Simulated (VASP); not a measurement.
# Pb2Au (Anyuiite) (I4/mcm) in VASP: notebook

The runs below take Pb2Au (Anyuiite) through single point, with RPBE.

Everything below comes from runs of VASP 6.6.1. Logs are shortened: lines on timing, memory, paths and dates and some standing lists are left out, and cuts for length are marked.

### Step 1. The structure

Symmetry: I4/mcm, No. 140, tetragonal system. The conventional cell has a = 7.310 Å, b = 7.310 Å, c = 5.644 Å, α = 90.00°, β = 90.00°, γ = 90.00°. Around Pb (site symmetry m2m) lie 4 Au at 3.07 Å and 3 Pb at 3.30 to 3.45 Å. Au (site symmetry 422) has 2 Au at 2.82 Å and 8 Pb at 3.07 Å as nearest neighbours.

### Step 2. Single point, RPBE

Contents of INCAR:

```
PREC     = Accurate       # precision mode
ENCUT    = 520            # plane-wave cutoff, eV
EDIFF    = 1E-6           # SCF threshold, eV
ISMEAR   = 0              # smearing method
SIGMA    = 0.02           # smearing width, eV
LREAL    = F              # projectors in reciprocal space
LASPH    = T              # aspherical terms in the spheres
NELM     = 80             # most SCF steps
ALGO     = Fast           # electronic algorithm
ISIF     = 2              # what is computed and relaxed
LWAVE    = F              # write WAVECAR
LCHARG   = F              # write CHGCAR
GGA      = RP             # functional
NBANDS   = 48             # bands
```

Contents of KPOINTS:

```
regular mesh
0
Gamma
  6 6 6
```

Contents of POSCAR:

```
Pb2Au
1.0
   -3.6550000000      3.6550000000      2.8220000000
    3.6550000000     -3.6550000000      2.8220000000
    3.6550000000      3.6550000000     -2.8220000000
Pb Au
4 2
Direct
    0.3330000000      0.1670000000      0.5000000000
    0.8330000000      0.3330000000      0.1660000000
    0.6670000000      0.8330000000      0.5000000000
    0.1670000000      0.6670000000      0.8340000000
    0.2500000000      0.2500000000      0.0000000000
    0.7500000000      0.7500000000      0.0000000000
```

Potentials or basis: VASP PAW PBE potentials, release 64 (Pb_d, Au).

Started as:

```bash
cat potpaw_PBE.64/Pb_d/POTCAR potpaw_PBE.64/Au/POTCAR > POTCAR
mpirun -np 1 vasp_std > vasp.out
```

OUTCAR:

```text
PREC = Accurate
   ENCUT = 520
   EDIFF = 1E-6
   ISMEAR = 0
   LREAL = F
   LASPH = T
   NELM = 80
   ISIF = 2
   GGA = RP

 ion  position               nearest neighbor table
   1  0.333  0.167  0.500-   6 3.07   5 3.07   5 3.07   6 3.07   3 3.30   3 3.30   3 3.45   4 3.73
                             2 3.73   4 3.73   2 3.73   4 3.85   2 3.85   2 3.85   4 3.85
   2  0.833  0.333  0.166-   5 3.07   6 3.07   6 3.07   5 3.07   4 3.30   4 3.30   4 3.45   3 3.73
                             1 3.73   1 3.73   3 3.73   1 3.85   3 3.85   1 3.85   3 3.85
   3  0.667  0.833  0.500-   5 3.07   6 3.07   6 3.07   5 3.07   1 3.30   1 3.30   1 3.45   4 3.73
                             2 3.73   4 3.73   2 3.73   4 3.85   2 3.85   4 3.85   2 3.85
   4  0.167  0.667  0.834-   6 3.07   5 3.07   5 3.07   6 3.07   2 3.30   2 3.30   2 3.45   3 3.73
                             1 3.73   1 3.73   3 3.73   1 3.85   3 3.85   1 3.85   3 3.85
   5  0.250  0.250  0.000-   6 2.82   6 2.82   1 3.07   2 3.07   4 3.07   2 3.07   1 3.07   4 3.07
                             3 3.07   3 3.07
   6  0.750  0.750  0.000-   5 2.82   5 2.82   2 3.07   3 3.07   4 3.07   1 3.07   3 3.07   1 3.07
                             4 3.07   2 3.07

  LATTYP: Found a body centered tetragonal cell.
 ALAT       =     7.3100000000
 C/A-ratio  =     0.7720930233

  Lattice vectors:

 A1 = (  -3.6550000000,   3.6550000000,   2.8220000000)
 A2 = (   3.6550000000,  -3.6550000000,   2.8220000000)
 A3 = (   3.6550000000,   3.6550000000,  -2.8220000000)

Analysis of symmetry for initial positions (statically):
=====================================================================
 Subroutine PRICEL returns:
 Original cell was already a primitive cell.

 Routine SETGRP: Setting up the symmetry group for a
 body centered tetragonal supercell.

 Subroutine GETGRP returns: Found 16 space group operations
 (whereof  8 operations were pure point group operations)
 out of a pool of 16 trial point group operations.

The static configuration has the point symmetry C_4h.
 The point group associated with its full space group is D_4h.

Analysis of symmetry for dynamics (positions and initial velocities):
=====================================================================
 Subroutine PRICEL returns:
 Original cell was already a primitive cell.

 Routine SETGRP: Setting up the symmetry group for a
 body centered tetragonal supercell.

 Subroutine GETGRP returns: Found 16 space group operations
 (whereof  8 operations were pure point group operations)
 out of a pool of 16 trial point group operations.

The dynamic configuration has the point symmetry C_4h.
 The point group associated with its full space group is D_4h.

 Subroutine INISYM returns: Found 16 space group operations
 (whereof  8 operations are pure point group operations),
 and found     1 'primitive' translations

----------------------------------------------------------------------------------------

                                     Primitive cell

  volume of cell :     150.7967

  direct lattice vectors                    reciprocal lattice vectors
    -3.655000000  3.655000000  2.822000000     0.000000000  0.136798906  0.177179305
     3.655000000 -3.655000000  2.822000000     0.136798906  0.000000000  0.177179305
     3.655000000  3.655000000 -2.822000000     0.136798906  0.136798906  0.000000000

  length of vectors
     5.889119968  5.889119968  5.889119968     0.223844694  0.223844694  0.193462868

  position of ions in fractional coordinates (direct lattice)
     0.333000000  0.167000000  0.500000000
     0.833000000  0.333000000  0.166000000
     0.667000000  0.833000000  0.500000000
     0.167000000  0.667000000  0.834000000
     0.250000000  0.250000000  0.000000000
     0.750000000  0.750000000  0.000000000

  ion indices of the primitive-cell ions
   primitive index   ion index
                 1           1
                 2           2
                 3           3
                 4           4
                 5           5
                 6           6

----------------------------------------------------------------------------------------

 KPOINTS: regular mesh

Automatic generation of k-mesh.
 Grid dimensions read from file:
 generate k-points for:    6    6    6

 Generating k-lattice:

  Cartesian coordinates                     Fractional coordinates (reciprocal lattice)
     0.000000000  0.022799818  0.029529884     0.166666667  0.000000000  0.000000000
     0.022799818  0.000000000  0.029529884     0.000000000  0.166666667  0.000000000
     0.022799818  0.022799818  0.000000000     0.000000000  0.000000000  0.166666667

  Length of vectors
     0.037307449  0.037307449  0.032243811

  Shift w.r.t. Gamma in fractional coordinates (k-lattice)
     0.000000000  0.000000000  0.000000000

 Subroutine IBZKPT returns following result:
 ===========================================

 Found     30 irreducible k-points:

 Following reciprocal coordinates:
            Coordinates               Weight
  0.000000  0.000000  0.000000      1.000000
  0.166667  0.000000  0.000000      8.000000
  0.333333 -0.000000  0.000000      8.000000
  0.500000  0.000000  0.000000      4.000000
  0.166667  0.166667  0.000000      8.000000
  0.333333  0.166667  0.000000     16.000000
[... 16 lines left out ...]
 -0.333333 -0.333333  0.166667      8.000000
 -0.166667 -0.333333  0.166667      8.000000
 [... further k-points ...]
   k-points           NKPTS =     30   k-points in BZ     NKDIM =     30   number of bands    NBANDS=     48
   number of dos      NEDOS =    301   number of ions     NIONS =      6
   total plane-waves  NPLWV = 110592
   dimension x,y,z NGX =    48 NGY =   48 NGZ =   48
   dimension x,y,z NGXF=    96 NGYF=   96 NGZF=   96
   ions per type =               4   2
   NGX,Y,Z   is equivalent  to a cutoff of  13.55, 13.55, 13.55 a.u.
   NGXF,Y,Z  is equivalent  to a cutoff of  27.10, 27.10, 27.10 a.u.
 SYSTEM =  unknown system
   PREC   = accura    normal or accurate (medium, high low for compatibility)
   ISTART =      0    job   : 0-new  1-cont  2-samecut
   ICHARG =      2    charge: 1-file 2-atom 10-const
   ISPIN  =      1    spin polarized calculation?
   LNONCOLLINEAR =      F non collinear calculations
   LSORBIT =      F    spin-orbit coupling
   LASPH  =      T    aspherical Exc in radial PAW
   ENCUT  =  520.0 eV  38.22 Ry    6.18 a.u.  10.95 10.95 10.95*2*pi/ulx,y,z
   NELM   =     80;   NELMIN=  2; NELMDL= -5     # of ELM steps
   EDIFF  = 0.1E-05   stopping-criterion for ELM
   LREAL  =      F    real-space projection
   EDIFFG = 0.1E-04   stopping-criterion for IOM
   NSW    =      0    number of steps for IOM
   IBRION =     -1    ionic relax: 0-MD 1-quasi-New 2-CG
   NFREE  =      0    steps in history (QN), initial steepest desc. (CG)
   ISIF   =      2    stress and relaxation
   ISYM   =      2    0-nonsym 1-usesym 2-fastsym
   POTIM  = 0.5000    time-step for ionic-motion
   TEBEG  =    0.0;   TEEND  =   0.0 temperature during run
   PSTRESS=    0.0 pullay stress
   NELECT =      78.0000    total number of electrons
   NUPDOWN=      -1.0000    fix difference up-down
   EMIN   =  10.00;   EMAX   =-10.00  energy-range for DOS
   EFERMI =   0.00;   METHOD = LEGACY
   ISMEAR =     0;   SIGMA  =   0.02  broadening in eV -4-tet -1-fermi 0-gaus
   EFERMI_NEDOS =   21; number of points for ismear=-14 and -15
   IALGO  =     68    algorithm
   IMIX   =      4    mixing-type and parameters
     AMIX     =   0.40;   BMIX     =  1.00
     AMIX_MAG =   1.60;   BMIX_MAG =  1.00
  volume/ion in A,a.u.               =      25.13       169.60
  Fermi-wavevector in a.u.,A,eV,Ry     =   1.314142  2.483369 23.496858  1.726970
  Thomas-Fermi vector in A             =   2.444416
   LORBIT       =      0    0 simple, 1 ext, 2 COOP (PROOUT), +10 PAW based schemes
   GGA     = RP    functional components
   LHFCALC =     F    Hartree Fock is set to
   AEXX    =    0.0000 exact exchange contribution
   IVDW    =     0    specifies the selected vdW correction
   LEPSILON=     F    determine dielectric tensor
   LRPA    =     F    only Hartree local field effects (RPA)
 non-spin polarized calculation
 RMM-DIIS sequential band-by-band and
 Gauss-broadening in eV      SIGMA  =   0.02
  energy-cutoff  :      520.00
  volume of cell :      150.80
 maximum number of plane-waves:      4110
 NGX is ok and might be reduce to    48
   NGX = 21   NGY = 21   NGZ = 21

 number of electron      78.0000000 magnetization

 Free energy of the ion-electron system (eV)
  ---------------------------------------------------
  ext. energy  EPLUGINS =         0.00000000
  ---------------------------------------------------
  free energy    TOTEN  =       -18.14735138 eV

  energy without entropy =      -18.14692009  energy(sigma->0) =      -18.14713573

 E-fermi :   8.3134     XC(G=0): -10.7856

 val. band max:        8.1303967626   @ k =   0.3333  -0.0000   0.0000
 cond. band min:       8.3297167692   @ k =   0.3333   0.1667   0.1667
 fundamental gap:      0.1993200067
 Fermi energy:         8.3134484422

 k-point     1 :       0.0000    0.0000    0.0000
  band No.  band energies     occupation
      1      -8.9062      2.00000
      2      -8.8492      2.00000
      3      -8.8414      2.00000
      4      -8.8414      2.00000
      5      -8.8256      2.00000
      6      -8.8256      2.00000
[... 40 lines left out ...]
     47      11.9982      0.00000
     48      15.4748      0.00000

 k-point     2 :       0.1667    0.0000    0.0000
  band No.  band energies     occupation
      1      -8.8862      2.00000
      2      -8.8790      2.00000
      3      -8.8749      2.00000
      4      -8.8476      2.00000
      5      -8.8442      2.00000
      6      -8.8000      2.00000
[... 40 lines left out ...]
     47      12.9448      0.00000
     48      14.0923      0.00000

 k-point     3 :       0.3333   -0.0000    0.0000
  band No.  band energies     occupation
      1      -8.9105      2.00000
      2      -8.8927      2.00000
      3      -8.8782      2.00000
      4      -8.8368      2.00000
      5      -8.8292      2.00000
      6      -8.8270      2.00000
[... 1060 lines left out ...]
     47      13.3185      0.00000
     48      13.6455      0.00000

 k-point    24 :      -0.1667   -0.3333    0.1667
  band No.  band energies     occupation
      1      -8.9266      2.00000
      2      -8.8804      2.00000
      3      -8.8748      2.00000
      4      -8.8732      2.00000
      5      -8.8188      2.00000
      6      -8.8167      2.00000
[... 40 lines left out ...]
     47      12.8171      0.00000
     48      13.7566      0.00000

 [... further k-points ...]

------------------------ aborting loop because EDIFF is reached ----------------------------------------

  FORCE on cell =-STRESS in cart. coord.  units (eV):
  Direction    XX          YY          ZZ          XY          YZ          ZX
  --------------------------------------------------------------------------------------
  -------------------------------------------------------------------------------------
  Total        6.9566513      6.9566513      8.1432902      0.0000000      0.0000000     -0.0000000
  in kB       73.9126981     73.9126981     86.5204421      0.0000000      0.0000000     -0.0000000
  external PRESSURE =      78.1152794 kB  Pullay stress =       0.0000000 kB

 VOLUME and BASIS-vectors are now :
 -----------------------------------------------------------------------------
  energy-cutoff  :      520.00
  volume of cell :      150.80
      direct lattice vectors                 reciprocal lattice vectors
    -3.655000000  3.655000000  2.822000000     0.000000000  0.136798906  0.177179305
     3.655000000 -3.655000000  2.822000000     0.136798906  0.000000000  0.177179305
     3.655000000  3.655000000 -2.822000000     0.136798906  0.136798906  0.000000000

 POSITION                                       TOTAL-FORCE (eV/Angst)
 -----------------------------------------------------------------------------------
      1.22077      2.43423      0.00000        -0.432970      0.432970     -0.000000
     -1.22077      2.43423      2.82200         0.432970      0.432970     -0.000000
      2.43423      1.22077      2.82200         0.432970     -0.432970     -0.000000
      4.87577      1.22077      0.00000        -0.432970     -0.432970      0.000000
      0.00000      0.00000      1.41100        -0.000000      0.000000     -0.000000
      0.00000      0.00000      4.23300        -0.000000      0.000000     -0.000000
 -----------------------------------------------------------------------------------
    total drift:                               -0.000000     -0.000000      0.000000

  FREE ENERGIE OF THE ION-ELECTRON SYSTEM (eV)
  ---------------------------------------------------
  free  energy   TOTEN  =       -18.1473513768 eV

  energy  without entropy=      -18.1469200866  energy(sigma->0) =      -18.14713573
```

Run time: 5.2 min. Hardware: 1 thread of Intel Xeon Platinum 8375C at 2.90GHz (Ice Lake), shared host; peak memory 0.42 GiB.

Results:

```yaml
Free_energy: -18.1474 eV
Pressure: 7.8 GPa
Largest_force: 0.612 eV/Å
Band_gap_on_the_k_mesh: none (metal or under the smearing width)
```

Forces on the atoms (eV/Å):
```
Pb  -0.433  0.433  0.000
Pb   0.433  0.433  0.000
Pb   0.433 -0.433  0.000
Pb  -0.433 -0.433  0.000
Au   0.000  0.000  0.000
Au   0.000  0.000  0.000
```

Stress tensor (GPa, compression positive):
```
7.39 0.00 0.00
0.00 7.39 0.00
0.00 0.00 8.65
```

Caveat: the PAW data sets were made with another functional, which shifts forces and pressure a little.

### Step 3. Single point, RPBE

Contents of run.py:

```python
from ase.calculators.vasp import Vasp
from ase.dft.bandgap import bandgap
from ase.io import read

atoms = read('POSCAR')
calc = Vasp(
    directory='calc',
    xc='rpbe',
    pp='PBE',
    setups='recommended',
    prec='Accurate',
    encut=520,
    ediff=1e-06,
    ismear=0,
    sigma=0.02,
    lreal=False,
    lasph=True,
    nelm=100,
    algo='Normal',
    isif=2,
    lwave=False,
    lcharg=False,
    kpts=[6, 6, 6],
    gamma=True,
)
atoms.calc = calc

print('energy (eV):', atoms.get_potential_energy())
print('free energy (eV):', atoms.get_potential_energy(force_consistent=True))
print('forces (eV/A):')
print(atoms.get_forces())
print('stress (eV/A^3, Voigt):', atoms.get_stress())
print('Fermi level (eV):', calc.get_fermi_level())
gap, top, bottom = bandgap(calc)
print('band gap (eV):', gap, 'from (spin, k, band)', top, 'to', bottom)
```

POSCAR is that of step 2.

Potentials or basis: VASP PAW PBE potentials, release 64 (Pb_d, Au).

Started as:

```bash
python run.py
```

Run time: 3.8 min. Hardware: 1 thread of Intel Xeon Platinum 8375C at 2.90GHz (Ice Lake), shared host; peak memory 0.41 GiB.

The run converged. Its results:

```yaml
Free_energy: -18.1474 eV
Pressure: 7.8 GPa
Largest_force: 0.612 eV/Å
Band_gap_on_the_k_mesh: none (metal or under the smearing width)
```

Forces in eV/Å, atoms in the order of the input:
```
Pb  -0.433  0.433  0.000
Pb   0.433  0.433  0.000
Pb   0.433 -0.433  0.000
Pb  -0.433 -0.433  0.000
Au   0.000  0.000  0.000
Au   0.000  0.000  0.000
```

Stress tensor (GPa, compression positive):
```
7.39 0.00 0.00
0.00 7.39 0.00
0.00 0.00 8.65
```

Levels at points of the mesh, in eV from the Fermi level:
```csv
k point,band 37,band 38,band 39,band 40,band 41,band 42
"(0.00, 0.00, 0.00)",-1.90,-1.70,-1.70,-1.65,-1.05,0.49
"(0.50, 0.00, 0.00)",-1.39,-1.39,0.29,0.29,1.92,1.92
"(0.50, 0.50, 0.00)",-2.15,-1.73,-0.93,-0.68,1.53,2.73
"(0.50, 0.50, 0.50)",-1.14,1.31,1.52,1.52,1.59,2.46
```

Caveat: the PAW data sets were made with another functional, which shifts forces and pressure a little. The run has no spin-orbit coupling, so splittings on Au, Pb are missing.
